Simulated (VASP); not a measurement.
Ca$_{3}$SbN in VASP 6.6.1, single-point calculation

INCAR

```
NELM = 75
NBANDS = 28
ISPIN = 2
EDIFF = 1E-7
LCHARG = .FALSE.
GGA = PE
LWAVE = .FALSE.
NSW = 0
LREAL = .TRUE.
IBRION = -1
ISIF = 2
ISMEAR = -1
MAGMOM = 0.5 -0.5 0.5 0.5 -0.5
ENCUT = 520
LASPH = .TRUE.
SIGMA = 0.02
PREC = Low
```

KPOINTS

```
KPOINTS created by Atomic Simulation Environment
0
Gamma
4 4 4
0 0 0
```

POSCAR

```
Ca Sb N
 1.0000000000000000
     5.7248777122337380   -0.0000000000000000    0.0000000000000000
    -0.0000000000000000    5.7248777122337380    0.0000000000000000
     0.0000000000000000    0.0000000000000000    5.7248777122337380
 Ca  Sb  N
   3   1   1
Cartesian
 -0.0000000000000000  2.8624388561168690  2.8624388561168690
  2.8624388561168690 -0.0000000000000000  2.8624388561168690
  2.8624388561168690  2.8624388561168690  0.0000000000000000
  2.8624388561168690  2.8624388561168690  2.8624388561168690
  0.0000000000000000 -0.0000000000000000 -0.0000000000000000
```

The recommended PBE PAW datasets give the neutral cell 40 valence electrons.

Command

```
mpirun -np 1 vasp_std
```

OSZICAR

```
N       E                     dE             d eps       ncg     rms          rms(c)
DAV:   1     0.343438593054E+03    0.34344E+03   -0.18128E+04  2096   0.123E+03
DAV:   2     0.123213889800E+02   -0.33112E+03   -0.32547E+03  2244   0.355E+02
DAV:   3    -0.161294230942E+02   -0.28451E+02   -0.27709E+02  3288   0.741E+01
DAV:   4    -0.185982397611E+02   -0.24688E+01   -0.24577E+01  3456   0.208E+01
DAV:   5    -0.186979912182E+02   -0.99751E-01   -0.99715E-01  3164   0.355E+00    0.140E+01
DAV:   6    -0.243840666011E+02   -0.56861E+01   -0.17382E+02  2744   0.166E+01    0.196E+01
DAV:   7    -0.150317159781E+02    0.93524E+01   -0.19793E+01  2720   0.745E+00    0.421E+00
DAV:   8    -0.151699228992E+02   -0.13821E+00   -0.26056E+00  2632   0.453E+00    0.227E+00
DAV:   9    -0.151503828942E+02    0.19540E-01   -0.20205E-01  3104   0.208E+00    0.704E-01
DAV:  10    -0.151544028315E+02   -0.40199E-02   -0.22994E-02  3376   0.735E-01    0.316E-01
...
DAV:  27    -0.151590903063E+02   -0.33000E-04   -0.25717E-03  2444   0.735E-02    0.426E-03
DAV:  28    -0.151591106067E+02   -0.20300E-04   -0.58267E-05  2028   0.246E-02    0.687E-03
DAV:  29    -0.151591142182E+02   -0.36115E-05   -0.15514E-04  2508   0.171E-02    0.273E-03
DAV:  30    -0.151591162865E+02   -0.20683E-05   -0.27599E-05  2356   0.990E-03    0.184E-03
DAV:  31    -0.151591167554E+02   -0.46887E-06   -0.14443E-06  2372   0.392E-03    0.164E-03
DAV:  32    -0.151591168588E+02   -0.10339E-06   -0.14851E-06  2216   0.249E-03    0.642E-04
DAV:  33    -0.151591169070E+02   -0.48217E-07   -0.15876E-06  2284   0.194E-03    0.305E-04
DAV:  34    -0.151591168918E+02    0.15184E-07   -0.27219E-06  2248   0.247E-03    0.351E-04
DAV:  35    -0.151591169224E+02   -0.30570E-07   -0.15727E-07  1668   0.128E-03
   1 F= -.15159117E+02 E0= -.15158655E+02  d E =-.923075E-03  mag=    -0.0612
```

It converged. Results: pressure -1.1 GPa; magnetic moment of the cell -0.06 μB.

These settings aren't sound, so the numbers aren't properties of the crystal.

On sound settings PBE gives a gap of 0.00 eV on its mesh and a pressure of 0.4 GPa for the intended cell.

The run took about 2.2 min on one core of a shared host (Intel Xeon Platinum 8488C) and held 0.23 GiB at most.
